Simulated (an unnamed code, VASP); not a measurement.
# Cross-check of Li2O between VASP and the unnamed code

One calculation is typed for both programs; each brings its own data sets and cutoff. How far apart do they land?

Calculated with the unnamed code; plane waves, with VASP 6.6.1 beside it; single point at PBE and single point at r2SCAN.

## Step 1: The starting structure

Symmetry: Fm-3m, No. 225, cubic system. Conventional cell: a = 4.563 Å, b = 4.563 Å, c = 4.563 Å, α = 90.00°, β = 90.00°, γ = 90.00°. Nearest to O lie 8 Li at 1.98 Å. Li has 4 O at 1.98 Å nearest. Farther neighbours and most contacts between anions are not listed.

Structure file:

```xyz
3
Lattice="0.0000 2.2817 2.2817 2.2817 0.0000 2.2817 2.2817 2.2817 0.0000" Properties=species:S:1:pos:R:3 pbc="T T T"
O     0.0000    0.0000    0.0000
Li    3.4226    3.4226    3.4226
Li    1.1409    1.1409    1.1409
```

## Step 2: VASP: single point, PBE

With cell and atoms fixed, the geometry can't cause a difference; cores, projectors, grids and the points listed under the comparison can.

Lines of VASP's logs that name or quote its potential files are left out.

Contents of INCAR:

```
SYSTEM = Li2O
PREC = Accurate
ENCUT = 560
EDIFF = 1E-08
NELM = 100
ISMEAR = 0
SIGMA = 0.05
LREAL = .FALSE.
ALGO = Normal
GGA = PE
NBANDS = 10
LORBIT = 11
LWAVE = .TRUE.
LCHARG = .FALSE.
KPAR = 8
```

Contents of POSCAR:

```
Li2O
1.0
    0.0000000000      2.2817155798      2.2817155798
    2.2817155798      0.0000000000      2.2817155798
    2.2817155798      2.2817155798      0.0000000000
O Li
1 2
Direct
    0.0000000000      0.0000000000      0.0000000000
    0.7500000000      0.7500000000      0.7500000000
    0.2500000000      0.2500000000      0.2500000000
```

Contents of KPOINTS:

```
Automatic mesh
0
Gamma
4 4 4
0 0 0
```

The projector-augmented-wave data sets are O_GW and Li_GW (PBE family, release 64).

Run with:

```
> mpirun -np 8 vasp_std
```

Numbers of over 12 decimals in the logs are rounded to 6 here.

What it wrote:

```text
[banner, memory and clock lines left out]
running    8 mpi-ranks, on    1 nodes
 distrk:  each k-point on    1 cores,    8 groups
 distr:  one band on    1 cores,    1 groups

 POSCAR found type information on POSCAR O Li
 POSCAR found :  2 types and       3 ions
|                                                                             |
|           W    W    AA    RRRRR   N    N  II  N    N   GGGG   !!!           |
|           W    W   A  A   R    R  NN   N  II  NN   N  G    G  !!!           |
|           W    W  A    A  R    R  N N  N  II  N N  N  G       !!!           |
|           W WW W  AAAAAA  RRRRR   N  N N  II  N  N N  G  GGG   !            |
|           WW  WW  A    A  R   R   N   NN  II  N   NN  G    G                |
|           W    W  A    A  R    R  N    N  II  N    N   GGGG   !!!           |
|                                                                             |
|     For optimal performance we recommend to set                             |
|       NCORE = 2 up to number-of-cores-per-socket                            |
|     NCORE specifies how many cores store one orbital (NPAR=cpu/NCORE).      |
|     This setting can greatly improve the performance of VASP for DFT.       |
|     The default, NCORE=1 might be grossly inefficient on modern             |
|     multi-core architectures or massively parallel machines. Do your        |
|     Unfortunately you need to use the default for GW and RPA                |
|     calculations (for HF NCORE is supported but not extensively tested      |
|     yet).                                                                   |
|                                                                             |

 LDA part: xc-table for (Slater+PW92), standard interpolation
 POSCAR, INCAR and KPOINTS ok, starting setup
 FFT: planning ... GRIDC
 FFT: planning ... GRID_SOFT
 FFT: planning ... GRID
 WAVECAR not read
 entering main loop
       N       E                     dE             d eps       ncg     rms          rms(c)
DAV:   1     0.283111996386E+02    0.28311E+02   -0.35929E+03   160   0.725E+02
DAV:   2    -0.140485595082E+02   -0.42360E+02   -0.34684E+02   184   0.182E+02
DAV:   3    -0.159910344281E+02   -0.19425E+01   -0.19360E+01   230   0.380E+01
DAV:   4    -0.160040995252E+02   -0.13065E-01   -0.13063E-01   184   0.301E+00
DAV:   5    -0.160043623553E+02   -0.26283E-03   -0.26283E-03   208   0.444E-01    0.721E+00
DAV:   6    -0.143643718851E+02    0.16400E+01   -0.11616E+01   240   0.329E+01    0.288E+00
DAV:   7    -0.143116182021E+02    0.52754E-01   -0.17657E-01   232   0.575E+00    0.141E+00
DAV:   8    -0.142988353835E+02    0.12783E-01   -0.39240E-02   166   0.356E+00    0.207E-01
DAV:   9    -0.142987344296E+02    0.10095E-03   -0.66012E-04   214   0.395E-01    0.893E-02
DAV:  10    -0.142991505403E+02   -0.41611E-03   -0.56918E-04   164   0.150E-01    0.111E-02
DAV:  11    -0.142991529487E+02   -0.24085E-05   -0.29798E-05   192   0.490E-02    0.952E-03
DAV:  12    -0.142991519336E+02    0.10151E-05   -0.80066E-06   184   0.324E-02    0.678E-04
DAV:  13    -0.142991520128E+02   -0.79194E-07   -0.10286E-07   178   0.346E-03    0.181E-04
DAV:  14    -0.142991520459E+02   -0.33123E-07   -0.58552E-09   174   0.106E-03    0.194E-04
DAV:  15    -0.142991520502E+02   -0.42515E-08   -0.29410E-09    86   0.670E-04
   1 F= -.14299152E+02 E0= -.14299152E+02  d E =-.140191E-16
 writing wavefunctions
```

Parts of OUTCAR (step 2):

```text
ion  position               nearest neighbor table
   1  0.000  0.000  0.000-   2 1.98   2 1.98   2 1.98   2 1.98   3 1.98   3 1.98   3 1.98   3 1.98

  LATTYP: Found a face centered cubic cell.
 ALAT       =     4.5634311596

 Subroutine GETGRP returns: Found 48 space group operations
 (whereof 48 operations were pure point group operations)

The static configuration has the point symmetry O_h .

 Found      8 irreducible k-points:

   k-points           NKPTS =      8   k-points in BZ     NKDIM =      8   number of bands    NBANDS=     10

   dimension x,y,z NGX =    28 NGY =   28 NGZ =   28
   dimension x,y,z NGXF=    56 NGYF=   56 NGZF=   56

   ENCUT  =  560.0 eV  41.16 Ry    6.42 a.u.   6.23  6.23  6.23*2*pi/ulx,y,z

   NELECT =       8.0000    total number of electrons

 k-points in reciprocal lattice and weights: Automatic mesh
   0.00000000  0.00000000  0.00000000       0.016
   0.25000000  0.00000000  0.00000000       0.125
   0.50000000  0.00000000  0.00000000       0.062
   0.25000000  0.25000000  0.00000000       0.094
   0.50000000  0.25000000  0.00000000       0.375
  -0.25000000  0.25000000  0.00000000       0.188
   0.50000000  0.50000000  0.00000000       0.047
  -0.25000000  0.50000000  0.25000000       0.094

 average (electrostatic) potential at core
       1 -74.5588       2  -4.3811       3  -4.3811

 E-fermi :  -1.9075

 k-point     1 :       0.0000    0.0000    0.0000
  band No.  band energies     occupation
      1     -17.7527      2.00000
      2      -2.1911      2.00000
      3      -2.1911      2.00000
      4      -2.1911      2.00000
      5       3.3623      0.00000
      6       9.9781      0.00000
      7       9.9781      0.00000
      8       9.9781      0.00000
      9      17.2611      0.00000
    ...

 k-point     2 :       0.2500    0.0000    0.0000
  band No.  band energies     occupation
      1     -17.6289      2.00000
      2      -3.7955      2.00000
      3      -2.4375      2.00000
      4      -2.4375      2.00000
      5       4.7777      0.00000
      6       9.8466      0.00000
      7      10.4643      0.00000
      8      10.4643      0.00000
      9      14.9671      0.00000
    ...

 k-point     3 :       0.5000    0.0000    0.0000
  band No.  band energies     occupation
      1     -17.4917      2.00000
      2      -5.0586      2.00000
      3      -2.6569      2.00000
      4      -2.6569      2.00000
      5       7.2873      0.00000
      6       7.9980      0.00000
      7      10.0908      0.00000
      8      10.0908      0.00000
      9      16.1015      0.00000
    ...

  Total        0.6838498      0.6838498      0.6838498      0.0000000      0.0000000      0.0000000
  in kB       46.1165488     46.1165488     46.1165488      0.0000000      0.0000000      0.0000000
  external PRESSURE =      46.1165488 kB  Pullay stress =       0.0000000 kB

  energy-cutoff  :      560.00
  volume of cell :       23.76
      direct lattice vectors                 reciprocal lattice vectors
     0.000000000  2.281715580  2.281715580    -0.219133359  0.219133359  0.219133359
     2.281715580  0.000000000  2.281715580     0.219133359 -0.219133359  0.219133359
     2.281715580  2.281715580  0.000000000     0.219133359  0.219133359 -0.219133359

 POSITION                                       TOTAL-FORCE (eV/Angst)
 -----------------------------------------------------------------------------------
      0.00000      0.00000      0.00000         0.000000     -0.000000      0.000000
      3.42257      3.42257      3.42257        -0.000000     -0.000000     -0.000000
      1.14086      1.14086      1.14086         0.000000      0.000000      0.000000
 -----------------------------------------------------------------------------------
    total drift:                                0.000000     -0.000000     -0.000000

  FREE ENERGIE OF THE ION-ELECTRON SYSTEM (eV)
  ---------------------------------------------------
  free  energy   TOTEN  =       -14.2991520502 eV

  energy  without entropy=      -14.2991520502  energy(sigma->0) =      -14.29915205

 total charge
# of ion       s       p       d       tot
------------------------------------------
    1        1.505   3.465   0.000   4.970
    2        0.181   0.380   0.111   0.672
    3        0.181   0.380   0.111   0.672
--------------------------------------------------
tot          1.867   4.225   0.222   6.314

[... 3 further parts left out ...]
```

The run ends at a pressure of 4.61 GPa.

## Step 3: unnamed code: single point, PBE

The unnamed code runs on its default PAW (the set named soft_2) files.

The same cell, functional, mesh and smearing now go to the unnamed code, which takes its cutoff from its data sets.

Contents of input.yaml:

```yaml
crystal:
  lattice:
    - [0.0, 2.2817155798, 2.2817155798]
    - [2.2817155798, 0.0, 2.2817155798]
    - [2.2817155798, 2.2817155798, 0.0]
  atoms:
    - { symbol: O, position: [0.0, 0.0, 0.0] }
    - { symbol: Li, position: [0.75, 0.75, 0.75] }
    - { symbol: Li, position: [0.25, 0.25, 0.25] }
hamiltonian:
  xc: pbe
  pseudopotentials: { kind: paw }
kpoints:
  mp_grid: { grid: [4, 4, 4] }
scf:
  occupations: { method: gaussian, width: 0.05 }
  n_extra_bands: 4
output:
  forces: true
  stress: true
  eigenvalues: true
```

Run with:

```
> dft run input.yaml --threads 2 --pin off --max-ram 4608MiB --backend cpu --events-out ev --progress --plain --runs-dir out
```

What it wrote:

```text
scf.n_extra_bands = 4 over 6 filled bands (N_el = 12.0): the run solves 10 bands
Engine: dft, aarch64-unknown-linux-gnu
Pseudopotentials: kind: paw
Pseudopotential: O, paw, valence charge 6, recommended cutoff 420 eV (normal), O.paw
Pseudopotential: Li, paw, valence charge 3, recommended cutoff 420 eV (normal), Li.paw
Functional definition: PBE
  parameter kappa = 0.804
  parameter beta = 0.066725
  exchange = pbe_x(kappa = kappa, mu = beta*pi^2/3)
  correlation = pbe_c(beta = beta)
Crystal: 3 atoms, lattice volume = 23.758 Å³
Basis set: ecut = 420 eV, 459 PW (Γ), exchange–correlation on 48×48×48 points (8 copies of the dense FFT grid, shifted against one another)
Bands: 10, of which v1, the nominal top of the filled ones, is band 6 counted from 1 (5 counted from 0)
Symmetry: 48 space group operations
Space group: Fm-3m (ITA 225), of the structure as read, at distance tolerance 2.9e-5 Å
k-points: 8 of 64
Non-local potential: O, projectors of the file, l = 0: 2, l = 1: 2, l = 2: 1
Non-local potential: Li, projectors of the file, l = 0: 3, l = 1: 2, l = 2: 1
PAW form: soft (Blöchl's): semilocal exchange-correlation on the pseudo side does not see the compensation charge
PAW one-centre angular grid: O, 110 points (default); XC on 64 Gauss nodes
PAW one-centre angular grid: Li, 110 points (default); XC on 64 Gauss nodes
Initial density: superposition of atomic densities (neutral atoms: chi_scale 0, normalization atom), corrected by the library's trained network
Initial wavefunctions: pseudopotential atomic-orbital guess
Functional: x = pbe(κ = 0.804, μ = 0.219515), c = pbe(β = 0.066725)
SCF iter   1: F=—  HF=-979.849149 eV  |F-HF|=—  |Δ(HF+E_count)|=         —  Δρ=5.55e-4  dr2=2.01e-5  ethr=1.77e-3  ⟨swp⟩=4.9  Hψ=449  notcnv=0
preconditioner: auto → none  [insulator: Δε(μ)=5.056 eV  Ē_g=16.249 eV  σ=0.050 eV  W_gap=1.00  n_scr=8 (ndim 8)  ℏωp=21.5 eV  f_vac=0.000  D(μ)=0.00/eV (n_scr^D=0)  ε∞_Penn≈2.8]
SCF iter   2: F=—  HF=-979.849144 eV  |F-HF|=—  |Δ(HF+E_count)|=   4.86e-6  Δρ=5.45e-4  dr2=4.84e-5  ethr=1.68e-7  ⟨swp⟩=2.0  Hψ=178  notcnv=0
SCF iter   3: F=—  HF=-979.849152 eV  |F-HF|=—  |Δ(HF+E_count)|=   7.80e-6  Δρ=2.69e-4  dr2=1.13e-5  ethr=1.68e-7  ⟨swp⟩=2.1  Hψ=105  notcnv=0
SCF iter   4: F=—  HF=-979.849161 eV  |F-HF|=—  |Δ(HF+E_count)|=   8.61e-6  Δρ=3.81e-5  dr2=1.71e-7  ethr=9.45e-8  ⟨swp⟩=2.0  Hψ=112  notcnv=0
iter 5 did not close the SCF: its close was put off for the readings that it lacked (scf_convergence_deferred on its scf_iter line)
SCF iter   5: F=-979.849161 eV  HF=-979.849161 eV  |F-HF|=1.32e-8  |Δ(HF+E_count)|=   1.77e-8  Δρ=1.02e-5  dr2=1.77e-8  ethr=1.43e-9  ⟨swp⟩=2.1  Hψ=96  notcnv=0
SCF iter   6: F=-979.849161 eV  HF=-979.849161 eV  |F-HF|=1.26e-9  |Δ(HF+E_count)|=   3.07e-9  Δρ=2.91e-6  dr2=1.61e-9  ethr=1.47e-10  ⟨swp⟩=2.0  Hψ=236  notcnv=0
SCF 1 converged in 6 iterations: F = -979.849161 eV  dr2 = 1.61e-9
  greatest PAW one-centre occupation: 1.000 electrons in one spin orbital (limit 2), on the Li atom at site 2 (counted from 0), in its partial waves of l = 0
SCF converged after 6 iterations
Free energy (F): -979.849161 eV
Harris-Foulkes:  -979.849161 eV  (|F-HF|=1.26e-9)
Internal energy: -979.849161 eV  (E = F + TS)
E sigma→0 (E₀):  -979.849161 eV
Fermi energy:    5.722749 eV
--- Per-component energies (eV) ---
  E_band       = -170.603191
  E_kinetic    = 223.620713
  E_local      = -559.519367  (includes V_loc(G=0)·N_el)
  E_nonlocal   = -17.973768
  E_hartree    = 184.835045
  E_xc         = -97.821408
  E_vxc        = -125.211617  (∫ρ·V_xc dr)
  E_paw        = -200.332703  (= ΣΔE_a)
  E_vpaw       = -61.191014  (= ΣTr[D̂ρ^β])
  E_aug_tail   = 0.002578  (compensation charges beyond the density's cutoff)
  E_ewald      = -512.660251
  E_smearing   = -0.000000  (= −TS)
  E_closure    = 0.000000  (closes the sum)
  Σ components = -979.849161   (vs F -979.849161, Δ=0.00e0)
--- Forces (eV/Å), atoms counted from 1 ---
  atom   1  O     -0.00000000     0.00000000     0.00000000
  atom   2  Li     0.00000000     0.00000000    -0.00000000
  atom   3  Li     0.00000000     0.00000000    -0.00000000
  max |Σ_I F_I| component: 5.55e-17 eV/Å
--- Stress (GPa, compression-positive) ---
        3.525243      -0.000000      -0.000000
       -0.000000       3.525243       0.000000
        0.000000      -0.000000       3.525243
  P = ⅓ Tr σ = 3.5252 GPa (35.252 kbar)
--- Band table (eV; the first three rows and the last of 8) ---
  k-point 0: bands = ["-39.6987", "-39.3283", "-12.3101", "3.1929", "3.1929", "3.1929", "8.7301", "15.3443", "15.3443", "15.3443"]
  k-point 1: bands = ["-39.6365", "-39.3752", "-12.2033", "1.5945", "2.9454", "2.9454", "10.1436", "15.2080", "15.8349", "15.8349"]
  k-point 2: bands = ["-39.4989", "-39.4977", "-12.0836", "0.3343", "2.7261", "2.7261", "12.6513", "13.3710", "15.4702", "15.4702"]
  k-point 7: bands = ["-39.4925", "-39.4925", "-12.0262", "1.2879", "1.6595", "1.6595", "10.5092", "13.9015", "17.7268", "17.7268"]
```

Elapsed: 0.58 s, on 2 threads of Arm Neoverse N1, shared host; peak memory 0.24 GiB.

The column dr2 measures how far the density is from self-consistency, as an energy; F and HF (Harris–Foulkes) agree once it is small.

The run ends at a pressure of 3.53 GPa.

## Step 4: Comparison

Known differences besides the potentials themselves: the data sets hold 12 valence electrons in the unnamed code (default PAW (the set named soft_2) files) and 8 in VASP; the cutoff is 420 eV in the unnamed code and 560 eV in VASP; VASP leaves aspherical gradient terms in its spheres out (LASPH is not set), the unnamed code keeps them. Total energies have different zeros and are not compared.

Both answers:

```csv
quantity,unnamed code,VASP,difference
gap on the k mesh (eV),5.060,5.055,+0.005
```

Not compared: the pressure (VASP's GW data sets at this cutoff don't carry it). A gap on the mesh is an upper bound, since the band edges may lie between its points.

## Step 5: What the set-up changes

Further runs change the set-up of one program: the unnamed code's method, potentials or start, or VASP's data sets, cutoff or form of LDA. The table gives the unnamed code less VASP for each quantity, since a change that brings one quantity closer may part another.

```
                                        run  gap on the k mesh (eV)
                                   as above                  0.0047
         unnamed's all-electron LAPW method                  5.0e-4
   unnamed's larger PAW set (cutoff 900 eV)                  1.8e-4
norm-conserving potentials (cutoff 1240 eV)                  0.0056
```

Wall times of the further runs, in the table's order: the unnamed code 2 s, the unnamed code 1.3 s and the unnamed code 1.1 s, on 2 threads of Arm Neoverse N1, shared host.

[end of part 1 of 2]

[Lines on the potential files, build, host, timing and source positions are cut from VASP's logs without a mark.]

[Logs are printed without paths, hosts, clocks, repeated set-up lines and the standing remarks that a program may print on its own settings, such as how far it seeks lower states.]

[Hosts, paths, dates, database ids (printed as entryN), source tags and the programs' standing remarks are cut or masked in the printed files.]
